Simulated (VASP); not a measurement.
# Zr4CuC3 in VASP: a series of runs

The runs below take Zr4CuC3 through single point, with PBEsol.

Everything below comes from runs of VASP 6.6.1. Logs are shortened: lines on timing, memory, paths and dates and some standing lists are left out, and cuts for length are marked.

### 1 The cell of the first run

The cell holds a slab with vacuum, 8 atoms: a = 3.302 Å, b = 3.302 Å, c = 27.087 Å, α = 90.00°, β = 90.00°, γ = 120.00°.

### 2 Single point, PBEsol

INCAR reads:

```
ALGO     = Normal         # electronic algorithm
DIPOL    = 0.5 0.5 0.492
EDIFF    = 1E-6           # SCF threshold, eV
ENCUT    = 520            # plane-wave cutoff, eV
GGA      = PS             # functional
IDIPOL   = 3            
ISIF     = 2              # what is computed and relaxed
ISMEAR   = 0              # smearing method
LASPH    = True           # aspherical terms in the spheres
LCHARG   = True           # write CHGCAR
LDIPOL   = True         
LELF     = True           # ELF
LREAL    = False          # projectors in reciprocal space
LVACPOTAV= True         
LVHAR    = True         
LWAVE    = False          # write WAVECAR
NBANDS   = 46             # bands
NELM     = 60             # most SCF steps
PREC     = Accurate       # precision mode
SIGMA    = 0.1            # smearing width, eV
```

KPOINTS reads:

```
k-points
0
Gamma
  9 9 1
```

POSCAR reads:

```
Zr4CuC3
1.0
    3.3015289957      0.0000000000      0.0000000000
   -1.6507644978      2.8592079816      0.0000000000
    0.0000000000      0.0000000000     27.0870614104
Zr C Cu
4 3 1
Direct
    0.3333333333      0.6666666667      0.3138029583
    0.0000000000      0.0000000000      0.4133223227
    0.6666666667      0.3333333333      0.5097757224
    0.3333333333      0.6666666667      0.6064047812
    0.6666666667      0.3333333333      0.3635626404
    0.3333333333      0.6666666667      0.4632570973
    0.0000000000      0.0000000000      0.5652663021
    0.3333333333      0.6666666667      0.6995839251
```

Potentials or basis: VASP PAW PBE potentials, release 64 (Zr_sv, C, Cu).

Started as:

```bash
$ cat potpaw_PBE.64/Zr_sv/POTCAR potpaw_PBE.64/C/POTCAR potpaw_PBE.64/Cu/POTCAR > POTCAR
$ mpirun -np 1 vasp_std > vasp.out
```

OUTCAR:

```text
EDIFF = 1E-6
   ENCUT = 520
   GGA = PS
   ISIF = 2
   ISMEAR = 0
   LASPH = True
   LREAL = False
   NELM = 60
   PREC = Accurate

 ion  position               nearest neighbor table
   1  0.333  0.667  0.314-   5 2.33   5 2.33   5 2.33   2 3.30   2 3.30   2 3.30
   2  0.000  0.000  0.413-   5 2.33   5 2.33   5 2.33   6 2.34   6 2.34   6 2.34   3 3.23   3 3.23
                             3 3.23   1 3.30   1 3.30   1 3.30
   3  0.667  0.333  0.510-   6 2.28   6 2.28   6 2.28   7 2.43   7 2.43   7 2.43   2 3.23   2 3.23
                             2 3.23   4 3.24   4 3.24   4 3.24
   4  0.333  0.667  0.606-   7 2.21   7 2.21   7 2.21   8 2.52   3 3.24   3 3.24   3 3.24
   5  0.667  0.333  0.364-   1 2.33   1 2.33   1 2.33   2 2.33   2 2.33   2 2.33
   6  0.333  0.667  0.463-   3 2.28   3 2.28   3 2.28   2 2.34   2 2.34   2 2.34
   7  0.000  0.000  0.565-   4 2.21   4 2.21   4 2.21   3 2.43   3 2.43   3 2.43
   8  0.333  0.667  0.700-   4 2.52

  LATTYP: Found a hexagonal cell.
 ALAT       =     3.3015289957
 C/A-ratio  =     8.2043990665

  Lattice vectors:

 A1 = (   3.3015289957,   0.0000000000,   0.0000000000)
 A2 = (  -1.6507644978,   2.8592079816,   0.0000000000)
 A3 = (   0.0000000000,   0.0000000000,  27.0870614104)

Analysis of symmetry for initial positions (statically):
=====================================================================
 Subroutine PRICEL returns:
 Original cell was already a primitive cell.

 Routine SETGRP: Setting up the symmetry group for a
 hexagonal supercell.

 Subroutine GETGRP returns: Found  6 space group operations
 (whereof  6 operations were pure point group operations)
 out of a pool of 24 trial point group operations.

The static configuration has the point symmetry C_3v.

Analysis of symmetry for dynamics (positions and initial velocities):
=====================================================================
 Subroutine PRICEL returns:
 Original cell was already a primitive cell.

 Routine SETGRP: Setting up the symmetry group for a
 hexagonal supercell.

 Subroutine GETGRP returns: Found  6 space group operations
 (whereof  6 operations were pure point group operations)
 out of a pool of 24 trial point group operations.

The dynamic configuration has the point symmetry C_3v.

 Subroutine INISYM returns: Found  6 space group operations
 (whereof  6 operations are pure point group operations),
 and found     1 'primitive' translations

----------------------------------------------------------------------------------------

                                     Primitive cell

  volume of cell :     255.6953

  direct lattice vectors                    reciprocal lattice vectors
     3.301528996  0.000000000  0.000000000     0.302889964  0.174873602  0.000000000
    -1.650764498  2.859207982  0.000000000     0.000000000  0.349747205  0.000000000
     0.000000000  0.000000000 27.087061410     0.000000000  0.000000000  0.036917995

  length of vectors
     3.301528996  3.301528996 27.087061410     0.349747205  0.349747205  0.036917995

  position of ions in fractional coordinates (direct lattice)
     0.333333333  0.666666667  0.313802958
     0.000000000  0.000000000  0.413322323
     0.666666667  0.333333333  0.509775722
     0.333333333  0.666666667  0.606404781
     0.666666667  0.333333333  0.363562640
     0.333333333  0.666666667  0.463257097
     0.000000000  0.000000000  0.565266302
     0.333333333  0.666666667  0.699583925

  ion indices of the primitive-cell ions
   primitive index   ion index
                 1           1
                 2           2
                 3           3
                 4           4
                 5           5
                 6           6
                 7           7
                 8           8

----------------------------------------------------------------------------------------

 KPOINTS: k-points

Automatic generation of k-mesh.
 Grid dimensions read from file:
 generate k-points for:    9    9    1

 Generating k-lattice:

  Cartesian coordinates                     Fractional coordinates (reciprocal lattice)
     0.033654440  0.019430400  0.000000000     0.111111111 -0.000000000  0.000000000
     0.000000000  0.038860801  0.000000000     0.000000000  0.111111111  0.000000000
     0.000000000  0.000000000  0.036917995     0.000000000  0.000000000  1.000000000

  Length of vectors
     0.038860801  0.038860801  0.036917995

  Shift w.r.t. Gamma in fractional coordinates (k-lattice)
     0.000000000  0.000000000  0.000000000

 Subroutine IBZKPT returns following result:
 ===========================================

 Found     12 irreducible k-points:

 Following reciprocal coordinates:
            Coordinates               Weight
  0.000000  0.000000  0.000000      1.000000
  0.111111  0.000000  0.000000      6.000000
  0.222222  0.000000  0.000000      6.000000
  0.333333  0.000000  0.000000      6.000000
  0.444444  0.000000  0.000000      6.000000
  0.111111  0.111111  0.000000      6.000000
  0.222222  0.111111  0.000000     12.000000
  0.333333  0.111111  0.000000     12.000000
  0.444444  0.111111  0.000000      6.000000
  0.222222  0.222222  0.000000      6.000000
  0.333333  0.222222  0.000000     12.000000
  0.333333  0.333333  0.000000      2.000000
   k-points           NKPTS =     12   k-points in BZ     NKDIM =     12   number of bands    NBANDS=     46
   number of dos      NEDOS =    301   number of ions     NIONS =      8
   total plane-waves  NPLWV = 164640
   dimension x,y,z NGX =    28 NGY =   28 NGZ =  210
   dimension x,y,z NGXF=    56 NGYF=   56 NGZF=  420
   ions per type =               4   3   1
   NGX,Y,Z   is equivalent  to a cutoff of  14.10, 14.10, 12.89 a.u.
   NGXF,Y,Z  is equivalent  to a cutoff of  28.20, 28.20, 25.78 a.u.
 SYSTEM =  unknown system
   PREC   = accura    normal or accurate (medium, high low for compatibility)
   ISTART =      0    job   : 0-new  1-cont  2-samecut
   ICHARG =      2    charge: 1-file 2-atom 10-const
   ISPIN  =      1    spin polarized calculation?
   LNONCOLLINEAR =      F non collinear calculations
   LSORBIT =      F    spin-orbit coupling
   LASPH  =      T    aspherical Exc in radial PAW
   ENCUT  =  520.0 eV  38.22 Ry    6.18 a.u.   6.14  6.14 50.36*2*pi/ulx,y,z
   NELM   =     60;   NELMIN=  2; NELMDL= -5     # of ELM steps
   EDIFF  = 0.1E-05   stopping-criterion for ELM
   LREAL  =      F    real-space projection
   EDIFFG = 0.1E-04   stopping-criterion for IOM
   NSW    =      0    number of steps for IOM
   IBRION =     -1    ionic relax: 0-MD 1-quasi-New 2-CG
   NFREE  =      0    steps in history (QN), initial steepest desc. (CG)
   ISIF   =      2    stress and relaxation
   ISYM   =      2    0-nonsym 1-usesym 2-fastsym
   POTIM  = 0.5000    time-step for ionic-motion
   TEBEG  =    0.0;   TEEND  =   0.0 temperature during run
   PSTRESS=    0.0 pullay stress
   NELECT =      71.0000    total number of electrons
   NUPDOWN=      -1.0000    fix difference up-down
   EMIN   =  10.00;   EMAX   =-10.00  energy-range for DOS
   EFERMI =   0.00;   METHOD = LEGACY
   ISMEAR =     0;   SIGMA  =   0.10  broadening in eV -4-tet -1-fermi 0-gaus
   EFERMI_NEDOS =   21; number of points for ismear=-14 and -15
   IALGO  =     38    algorithm
   IMIX   =      4    mixing-type and parameters
     AMIX     =   0.40;   BMIX     =  1.00
     AMIX_MAG =   1.60;   BMIX_MAG =  1.00
  volume/ion in A,a.u.               =      31.96       215.69
  Fermi-wavevector in a.u.,A,eV,Ry     =   1.068038  2.018299 15.520235  1.140705
  Thomas-Fermi vector in A             =   2.203673
   LORBIT       =      0    0 simple, 1 ext, 2 COOP (PROOUT), +10 PAW based schemes
   GGA     = PS    functional components
   LHFCALC =     F    Hartree Fock is set to
   AEXX    =    0.0000 exact exchange contribution
   IVDW    =     0    specifies the selected vdW correction
   LEPSILON=     F    determine dielectric tensor
   LRPA    =     F    only Hartree local field effects (RPA)
 non-spin polarized calculation
 Gauss-broadening in eV      SIGMA  =   0.10
  energy-cutoff  :      520.00
  volume of cell :      255.70
 maximum number of plane-waves:      6954
 NGX is ok and might be reduce to    28
   NGX = 13   NGY = 13   NGZ =101

 dipolmoment           0.000000      0.000000      0.178774 electrons x Angstroem

 number of electron      70.9999998 magnetization

 dipolmoment           0.000000      0.000000     -0.041125 electrons x Angstroem

 Free energy of the ion-electron system (eV)
  ---------------------------------------------------
  ext. energy  EPLUGINS =         0.00000000
  ---------------------------------------------------
  free energy    TOTEN  =       -72.21605808 eV

  energy without entropy =      -72.19705117  energy(sigma->0) =      -72.20655463

 E-fermi :   2.0282     XC(G=0):  -6.1555

 val. band max:        1.9989570711   @ k =   0.1111   0.1111   0.0000
 cond. band min:       2.0414279755   @ k =   0.3333   0.2222   0.0000
 fundamental gap:      0.0424709044
 Fermi energy:         2.0281689075

 k-point     1 :       0.0000    0.0000    0.0000
  band No.  band energies     occupation
      1     -46.9087      2.00000
      2     -46.6319      2.00000
      3     -46.2030      2.00000
      4     -46.0113      2.00000
      5     -25.1971      2.00000
      6     -25.0546      2.00000
[... 38 lines left out ...]
     45       4.7870      0.00000
     46       4.7870      0.00000

 k-point     2 :       0.1111    0.0000    0.0000
  band No.  band energies     occupation
      1     -46.9007      2.00000
      2     -46.6231      2.00000
      3     -46.1939      2.00000
      4     -46.0033      2.00000
      5     -25.1793      2.00000
      6     -25.0353      2.00000
[... 482 lines left out ...]
 k-point    12 :       0.3333    0.3333    0.0000
  band No.  band energies     occupation
      1     -46.8312      2.00000
      2     -46.5461      2.00000
      3     -46.1142      2.00000
      4     -45.9339      2.00000
      5     -25.0814      2.00000
      6     -25.0455      2.00000
[... 38 lines left out ...]
     45       5.5864      0.00000
     46       6.1263      0.00000

------------------------ aborting loop because EDIFF is reached ----------------------------------------

  FORCE on cell =-STRESS in cart. coord.  units (eV):
  Direction    XX          YY          ZZ          XY          YZ          ZX
  --------------------------------------------------------------------------------------
  -------------------------------------------------------------------------------------
  Total       -2.5007690     -2.5007690     -2.6095880     -0.0000000      0.0000000      0.0000000
  in kB      -15.6697260    -15.6697260    -16.3515819     -0.0000000      0.0000000      0.0000000
  external PRESSURE =     -15.8970113 kB  Pullay stress =       0.0000000 kB

 VOLUME and BASIS-vectors are now :
 -----------------------------------------------------------------------------
  energy-cutoff  :      520.00
  volume of cell :      255.70
      direct lattice vectors                 reciprocal lattice vectors
     3.301528996  0.000000000  0.000000000     0.302889964  0.174873602  0.000000000
    -1.650764498  2.859207982  0.000000000     0.000000000  0.349747205  0.000000000
     0.000000000  0.000000000 27.087061410     0.000000000  0.000000000  0.036917995

 POSITION                                       TOTAL-FORCE (eV/Angst)
 -----------------------------------------------------------------------------------
     -0.00000      1.90614      8.50000         0.000000      0.000000      1.924463
      0.00000      0.00000     11.19569        -0.000000      0.000000     -0.183001
      1.65076      0.95307     13.80833         0.000000      0.000000      0.004500
     -0.00000      1.90614     16.42572         0.000000     -0.000000      0.006375
      1.65076      0.95307      9.84784        -0.000000      0.000000     -1.768096
     -0.00000      1.90614     12.54827        -0.000000      0.000000     -0.003586
      0.00000      0.00000     15.31140        -0.000000      0.000000     -0.007726
     -0.00000      1.90614     18.94967         0.000000     -0.000000      0.027070
 -----------------------------------------------------------------------------------
    total drift:                                0.000001     -0.000001      0.004688

  FREE ENERGIE OF THE ION-ELECTRON SYSTEM (eV)
  ---------------------------------------------------
  free  energy   TOTEN  =       -72.2160580801 eV

  energy  without entropy=      -72.1970511736  energy(sigma->0) =      -72.20655463

 vacuum level on the upper side and lower side of the slab         5.627         6.424
```

Run time: 7.2 min. Hardware: 1 thread of Intel Xeon 6975P-C (Granite Rapids), shared host; peak memory 0.48 GiB.

What came out:

```
Free energy            : -72.2161 eV
Largest force          : 1.924 eV/Å
Band gap on the k mesh : zero (an odd number of electrons rules out a gap without spin polarisation)
```

Forces on the atoms (eV/Å):
```
Zr   0.000  0.000  1.924
Zr   0.000  0.000 -0.183
Zr   0.000  0.000  0.004
Zr   0.000  0.000  0.006
C    0.000  0.000 -1.768
C    0.000  0.000 -0.004
C    0.000  0.000 -0.008
Cu   0.000  0.000  0.027
```

Levels at points of the mesh, in eV from the Fermi level:
| k point | band 33 | band 34 | band 35 | band 36 | band 37 | band 38 |
| --- | --- | --- | --- | --- | --- | --- |
| (0.00, 0.00, 0.00) | -1.23 | -1.23 | -0.52 | 0.27 | 0.48 | 0.75 |

Caveat: the PAW data sets were made with another functional, which shifts forces and pressure a little.

[end of part 1 of 2]

The gap in the log of VASP goes by the Fermi energy; the results here count the filled bands.